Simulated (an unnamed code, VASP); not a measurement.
# Ta27BN27 in two plane-wave programs, part 2 of 2

Wanted: the spread between two codes on one cell, functional and k mesh.  The structure shown is the end of the VASP relaxation below.

VASP 6.6.1 and the unnamed code.

So far: Set-up; VASP: relaxation, PBEsol.

## Step 3: unnamed code: single point, PBEsol

Level of this step: the unnamed code beside VASP: Kohn-Sham DFT, plane waves, PBEsol (unnamed code).

The unnamed code runs on its default PAW (the set named soft_2) files.

The same cell, functional, mesh and smearing now go to the unnamed code, which takes its cutoff from its data sets.

input.yaml

```yaml
crystal:
  lattice:
    - [8.77489131, 0.0, 0.0]
    - [-4.38744566, 7.59927879, 0.0]
    - [0.0, 0.0, 8.60565884]
  atoms:
    - { symbol: Ta, position: [0.99559503, 0.99180374, 0.17326087] }
    - { symbol: Ta, position: [0.99963492, 0.99978358, 0.50086049] }
    - { symbol: Ta, position: [0.99557353, 0.99164276, 0.82837022] }
    - { symbol: Ta, position: [0.99544038, 0.33695769, 0.17322792] }
    - { symbol: Ta, position: [0.99945734, 0.3329789, 0.50084355] }
    - { symbol: Ta, position: [0.99544319, 0.33707312, 0.82832849] }
    - { symbol: Ta, position: [0.99999199, 0.66660632, 0.16781012] }
    - { symbol: Ta, position: [0.99975644, 0.66651003, 0.50100966] }
    - { symbol: Ta, position: [0.99992197, 0.66654106, 0.83394547] }
    - { symbol: Ta, position: [0.33329325, 0.99918582, 0.16853715] }
    - { symbol: Ta, position: [0.33296696, 0.99958527, 0.50102885] }
    - { symbol: Ta, position: [0.33322397, 0.9991452, 0.83326192] }
    - { symbol: Ta, position: [0.34100644, 0.33700776, 0.17328767] }
    - { symbol: Ta, position: [0.33277665, 0.33288154, 0.50088011] }
    - { symbol: Ta, position: [0.34092347, 0.33698194, 0.82832907] }
    - { symbol: Ta, position: [0.33325023, 0.66701507, 0.16853631] }
    - { symbol: Ta, position: [0.33285352, 0.66619877, 0.50099892] }
    - { symbol: Ta, position: [0.33316987, 0.66699524, 0.83318591] }
    - { symbol: Ta, position: [0.66542864, 0.9992047, 0.16848301] }
    - { symbol: Ta, position: [0.66614975, 0.99957278, 0.50098407] }
    - { symbol: Ta, position: [0.66541618, 0.99920372, 0.83319199] }
    - { symbol: Ta, position: [0.66599464, 0.33256161, 0.16787114] }
    - { symbol: Ta, position: [0.66606838, 0.33281489, 0.50095737] }
    - { symbol: Ta, position: [0.66593295, 0.33252694, 0.83386371] }
    - { symbol: Ta, position: [0.66608477, 0.66653318, 0.16785758] }
    - { symbol: Ta, position: [0.66612642, 0.66642934, 0.50096629] }
    - { symbol: Ta, position: [0.66596004, 0.66652655, 0.83392223] }
    - { symbol: "N", position: [0.21892784, 0.11372065, 0.00084982] }
    - { symbol: "N", position: [0.2222662, 0.11041799, 0.33573568] }
    - { symbol: "N", position: [0.22225035, 0.11038979, 0.66596378] }
    - { symbol: "N", position: [0.21891236, 0.43842195, 0.00078885] }
    - { symbol: "N", position: [0.22206148, 0.44465924, 0.33571474] }
    - { symbol: "N", position: [0.22199759, 0.44464844, 0.66587308] }
    - { symbol: "N", position: [0.2225136, 0.7776683, 0.00097807] }
    - { symbol: "N", position: [0.22270931, 0.7778243, 0.33447638] }
    - { symbol: "N", position: [0.22256563, 0.7777191, 0.66747816] }
    - { symbol: "N", position: [0.55474109, 0.10991642, 0.00091316] }
    - { symbol: "N", position: [0.55474425, 0.10983337, 0.33443199] }
    - { symbol: "N", position: [0.55467921, 0.10986555, 0.6674299] }
    - { symbol: "N", position: [0.55486129, 0.44393235, 0.00084263] }
    - { symbol: "N", position: [0.55709095, 0.44512133, 0.33540167] }
    - { symbol: "N", position: [0.55693678, 0.445072, 0.66634612] }
    - { symbol: "N", position: [0.55469666, 0.77769032, 0.00089957] }
    - { symbol: "N", position: [0.55469911, 0.77778365, 0.33441457] }
    - { symbol: "N", position: [0.55465766, 0.77776628, 0.6674028] }
    - { symbol: "N", position: [0.89412711, 0.11372083, 0.00073495] }
    - { symbol: "N", position: [0.88773464, 0.11044289, 0.33564847] }
    - { symbol: "N", position: [0.88777992, 0.11048813, 0.66584917] }
    - { symbol: "N", position: [0.88844564, 0.44404724, 0.0007844] }
    - { symbol: "N", position: [0.88747559, 0.44515219, 0.3354015] }
    - { symbol: "N", position: [0.88744273, 0.44509683, 0.66633415] }
    - { symbol: "N", position: [0.88861761, 0.77776432, 0.00082028] }
    - { symbol: "N", position: [0.88758354, 0.77566196, 0.33543538] }
    - { symbol: "N", position: [0.88759345, 0.77573194, 0.6663545] }
    - { symbol: B, position: [0.11075098, 0.22203632, 0.00069707] }
hamiltonian:
  xc: pbesol
  pseudopotentials: { kind: paw }
kpoints:
  mp_grid: { grid: [3, 3, 2] }
scf:
  occupations: { method: methfessel_paxton, width: 0.15 }
  n_extra_bands: 17
output:
  forces: true
  eigenvalues: true
```

Command:

```bash
dft run input.yaml --threads 8 --pin off --max-ram 18432MiB --backend cpu --events-out ev --progress --plain --runs-dir out
```

Numbers of over 12 decimals in the logs are rounded to 6 here.

Log:

```text
scf.n_extra_bands = 17 over 245 filled bands (N_el = 489.0): the run solves 262 bands
Engine: dft, aarch64-unknown-linux-gnu
Pseudopotentials: kind: paw
Pseudopotential: Ta, paw, valence charge 13, recommended cutoff 420 eV (normal), Ta.paw
Pseudopotential: N, paw, valence charge 5, recommended cutoff 420 eV (normal), N.paw
Pseudopotential: B, paw, valence charge 3, recommended cutoff 420 eV (normal), B.paw
Functional definition: PBEsol
  exchange = pbesol_x
  correlation = pbesol_c
Crystal: 55 atoms, lattice volume = 573.850 Å³
Basis set: ecut = 420 eV, 11267 PW (Γ), exchange–correlation on 120×120×120 points (8 copies of the dense FFT grid, shifted against one another)
Bands: 262, of which v1, the nominal top of the filled ones, is band 245 counted from 1 (244 counted from 0)
Symmetry: 1 space group operations
Space group: P1 (ITA 1), of the structure as read, at distance tolerance 8.3e-5 Å
k-points: 10 of 18 (time reversal used)
Non-local potential: Ta, projectors of the file, l = 0: 3, l = 1: 2, l = 2: 2, l = 3: 1
Non-local potential: N, projectors of the file, l = 0: 2, l = 1: 2, l = 2: 1
Non-local potential: B, projectors of the file, l = 0: 2, l = 1: 2, l = 2: 1
PAW form: soft (Blöchl's): semilocal exchange-correlation on the pseudo side does not see the compensation charge
PAW frozen core: Ta, regenerated for the run's functional, and the local potential with it (the file was generated under x = pbe(κ = 0.804, μ = 0.219515), c = pbe(β = 0.066725))
PAW frozen core: N, regenerated for the run's functional, and the local potential with it (the file was generated under x = pbe(κ = 0.804, μ = 0.219515), c = pbe(β = 0.066725))
PAW frozen core: B, regenerated for the run's functional, and the local potential with it (the file was generated under x = pbe(κ = 0.804, μ = 0.219515), c = pbe(β = 0.066725))
PAW one-centre angular grid: Ta, 590 points (default); XC on 64 Gauss nodes
PAW one-centre angular grid: N, 110 points (default); XC on 64 Gauss nodes
PAW one-centre angular grid: B, 110 points (default); XC on 64 Gauss nodes
Initial density: superposition of atomic densities (neutral atoms: chi_scale 0, normalization atom), corrected by the library's trained network
Initial wavefunctions: pseudopotential atomic-orbital guess
Functional: x = pbesol(κ = 0.804, μ = 0.123457), c = pbesol(β = 0.046)
SCF iter   1: F=—  HF=-275214.219954 eV  |F-HF|=—  |Δ(HF+E_count)|=         —  Δρ=2.06e-2  dr2=3.31e0  ethr=1.77e-3  ⟨swp⟩=5.8  Hψ=10315  notcnv=0
preconditioner: auto → Kerker (q_TF=auto, 2.656 Å⁻¹)  [metal: Δε(μ)=0.043 eV  Ē_g=8.750 eV  σ=0.150 eV  W_gap=0.23  n_scr=198 (ndim 8)  ℏωp=25.6 eV  f_vac=0.000  D(μ)=6.29/eV (n_scr^D=20)]
SCF iter   2: F=—  HF=-275213.614413 eV  |F-HF|=—  |Δ(HF+E_count)|=   6.06e-1  S|Δr|=    0.00e0  Δρ=5.85e-3  dr2=4.63e-1  ethr=6.77e-4  ⟨swp⟩=2.1  Hψ=4525  notcnv=0  defer=29
SCF iter   3: F=—  HF=-275213.563768 eV  |F-HF|=—  |Δ(HF+E_count)|=   5.06e-2  S|Δr|=    0.00e0  Δρ=2.91e-3  dr2=1.35e-1  ethr=9.46e-5  ⟨swp⟩=2.0  Hψ=3637  notcnv=0  defer=29
SCF iter   4: F=—  HF=-275213.541021 eV  |F-HF|=—  |Δ(HF+E_count)|=   2.27e-2  S|Δr|=    0.00e0  Δρ=5.87e-4  dr2=5.53e-3  ethr=2.75e-5  ⟨swp⟩=2.0  Hψ=3949  notcnv=0  defer=29
SCF iter   5: F=—  HF=-275213.540119 eV  |F-HF|=—  |Δ(HF+E_count)|=   9.02e-4  S|Δr|=    0.00e0  Δρ=2.44e-4  dr2=4.58e-4  ethr=1.13e-6  ⟨swp⟩=2.0  Hψ=3814  notcnv=0  defer=29
SCF iter   6: F=—  HF=-275213.540034 eV  |F-HF|=—  |Δ(HF+E_count)|=   8.48e-5  S|Δr|=    0.00e0  Δρ=9.59e-5  dr2=8.09e-5  ethr=9.37e-8  ⟨swp⟩=2.0  Hψ=3945  notcnv=0  defer=29
SCF iter   7: F=—  HF=-275213.541222 eV  |F-HF|=—  |Δ(HF+E_count)|=   1.19e-3  S|Δr|=    0.00e0  Δρ=2.65e-5  dr2=9.33e-6  ethr=1.65e-8  ⟨swp⟩=2.0  Hψ=3985  notcnv=0  defer=43
SCF iter   8: F=—  HF=-275213.541221 eV  |F-HF|=—  |Δ(HF+E_count)|=   1.69e-6  S|Δr|=    0.00e0  Δρ=6.59e-6  dr2=3.78e-7  ethr=1.91e-9  ⟨swp⟩=2.0  Hψ=3951  notcnv=0  defer=43
SCF iter   9: F=-275213.541221 eV  HF=-275213.541221 eV  |F-HF|=4.83e-8  |Δ(HF+E_count)|=   2.73e-8  S|Δr|=    0.00e0  Δρ=2.94e-6  dr2=6.19e-8  ethr=2.04e-11  ⟨swp⟩=12.0  Hψ=10396  notcnv=0
SCF 1 converged in 9 iterations: F = -275213.541221 eV  dr2 = 6.19e-8
  greatest PAW one-centre occupation: 1.000 electrons in one spin orbital (limit 2), on the Ta atom at site 13 (counted from 0), in its partial waves of l = 0
SCF converged after 9 iterations
Stability not checked: this state was not tested for a lower state beside it, because cold or Methfessel-Paxton smearing, or corrected tetrahedra, fill the levels in a way that the test cannot read (fill_not_monotonic; see scf.lower_state_search)
Free energy (F): -275213.541221 eV
Harris-Foulkes:  -275213.541221 eV  (|F-HF|=4.83e-8)
Internal energy: -275213.540195 eV  (E = F + TS)
E sigma→0 (E₀):  -275213.540964 eV
Entropy (-TS):   -0.001026 eV (-0.019 meV/atom)
Fermi energy:    21.455658 eV
--- Per-component energies (eV) ---
  E_band       = -1207.252532
  E_kinetic    = 13579.662887
  E_local      = -15979.612354  (includes V_loc(G=0)·N_el)
  E_nonlocal   = 1711.019861
  E_hartree    = 5401.794732
  E_xc         = -7552.442525
  E_vxc        = -7665.344464  (∫ρ·V_xc dr)
  E_paw        = -226758.294887  (= ΣΔE_a)
  E_vpaw       = -3656.576480  (= ΣTr[D̂ρ^β])
  E_aug_tail   = 0.004970  (compensation charges beyond the density's cutoff)
  E_ewald      = -45622.214712
  E_core_change = 6.541834  (= ΣΔE_core)
  E_smearing   = -0.001026  (= −TS)
  E_closure    = -0.000000  (closes the sum)
  Σ components = -275213.541221   (vs F -275213.541221, Δ=0.00e0)
--- Forces (eV/Å), atoms counted from 1 ---
  atom   1  Ta     0.00923167     0.04769947    -0.05741392
  atom   2  Ta     0.00104232     0.00636031    -0.01138702
  atom   3  Ta    -0.00708201     0.07691471     0.07497840
  atom   4  Ta     0.06130528    -0.02093119    -0.05528114
  atom   5  Ta     0.02695966    -0.00962258    -0.01543296
  atom   6  Ta     0.07075663    -0.04737559     0.07926812
  atom   7  Ta    -0.00437761    -0.01239458     0.01972360
  atom   8  Ta    -0.00068550    -0.01440042    -0.03751280
  atom   9  Ta    -0.00641461    -0.00453737     0.00108824
  atom  10  Ta    -0.01011812     0.01272893     0.00989174
  atom  11  Ta    -0.01129099     0.00254745    -0.03899231
  atom  12  Ta    -0.00441608     0.01740201     0.01050753
  atom  13  Ta    -0.06976950    -0.03693292    -0.06081434
  atom  14  Ta    -0.00371437     0.00244883    -0.01677350
  atom  15  Ta    -0.06090091    -0.03541412     0.08440540
  atom  16  Ta     0.00237445    -0.00729604     0.01078116
  atom  17  Ta    -0.00480313     0.00805322    -0.03814675
  atom  18  Ta     0.01166940    -0.00539669     0.01908205
  atom  19  Ta     0.00703539     0.00658515     0.01218280
  atom  20  Ta     0.00852030     0.00880314    -0.03686304
  atom  21  Ta     0.00630535     0.00867983     0.01373893
  atom  22  Ta     0.00519134     0.00732289    -0.00569084
  atom  23  Ta     0.01069900     0.00369060    -0.02531569
  atom  24  Ta     0.00317891     0.01138358     0.02083320
[...]
atom  48  N      0.00189868    -0.00319463     0.01042821
  atom  49  N      0.02029533    -0.01301339     0.00872308
  atom  50  N      0.01886400    -0.01454260    -0.00563375
  atom  51  N      0.01213152    -0.00948277     0.00818414
  atom  52  N     -0.00360145     0.00844813     0.00600080
  atom  53  N     -0.00115786     0.01375627    -0.01058183
  atom  54  N     -0.00362928    -0.00141434     0.00893591
  atom  55  B     -0.00458235    -0.00171317     0.01113277
  max |Σ_I F_I| component: 1.04e-6 eV/Å
--- Band table (eV; the first three rows and the last of 10) ---
  k-point 0: bands = [... 241 lower, 20.7590, 20.7601, 20.7655, 20.7656, 21.3420, 21.4998, 21.5814, 21.7002, ... 13 higher]
  k-point 1: bands = [... 241 lower, 20.3442, 20.5007, 20.5011, 22.0155, 22.0164, 22.2458, 22.2480, 22.4107, ... 13 higher]
  k-point 2: bands = [... 241 lower, 19.9337, 19.9610, 21.0242, 21.0518, 21.8085, 21.9218, 22.0127, 22.0235, ... 13 higher]
  k-point 9: bands = [... 241 lower, 20.0209, 20.1161, 20.9362, 21.6605, 21.7770, 21.9573, 22.0371, 22.0415, ... 13 higher]
```

It took 67 s on 8 threads of Arm Neoverse N1, shared host; peak memory 5.9 GiB; 8.8 min of CPU time.

Reading the cycles: dr2 is the Hartree energy of the density residual (eV), the measure of convergence; HF is the Harris–Foulkes estimate of the energy, which meets the free energy F at convergence.

## Step 4: Comparison

Known differences besides the PAW data sets themselves: the data sets hold 489 valence electrons in the unnamed code (default PAW (the set named soft_2) files) and 273 in VASP; the cutoff is 420 eV in the unnamed code and 400 eV in VASP (PREC = Normal, projectors in real space); the unnamed code makes its cores anew for this functional, VASP keeps those of its PBE data sets. Total energies have different zeros and are not compared.

At this near-relaxed geometry the largest component of a force difference is 71 meV/Å.

## Step 5: Further runs

The difference is large enough to ask for its cause, so further runs change the set-up of one program at a time, as the table lists.

| run | r.m.s. force difference (meV/Å) |
| --- | --- |
| as above | 19 |
| cores kept as stored, as VASP does, whose cores stay as stored | 19 |

The further unnamed-code run took 67 s on 8 threads of Arm Neoverse N1, shared host.

## Step 6: Outcome

| Property | Result |
| --- | --- |
| r.m.s. force difference (single point, PBEsol) | 19 meV/Å |

In words: The r.m.s. force difference is 19 meV/Å (single point, PBEsol), beyond the 12 meV/Å picked in this series as the mark of a large difference. For single point, PBEsol: no further run halves the r.m.s. force difference; only the unnamed code's side was varied. 2 further runs on this material are not shown. Differences of this kind measure data sets and numerical settings, not the functional's error against experiment.

[Lines on the potential files, build, host, timing and source positions are cut from VASP's logs without a mark.]

[Logs are printed without paths, hosts, clocks, repeated set-up lines and the standing remarks that a program may print on its own settings, such as how far it seeks lower states.]

[Hosts, paths, dates, database ids (printed as entryN), source tags and the programs' standing remarks are cut or masked in the printed files.]
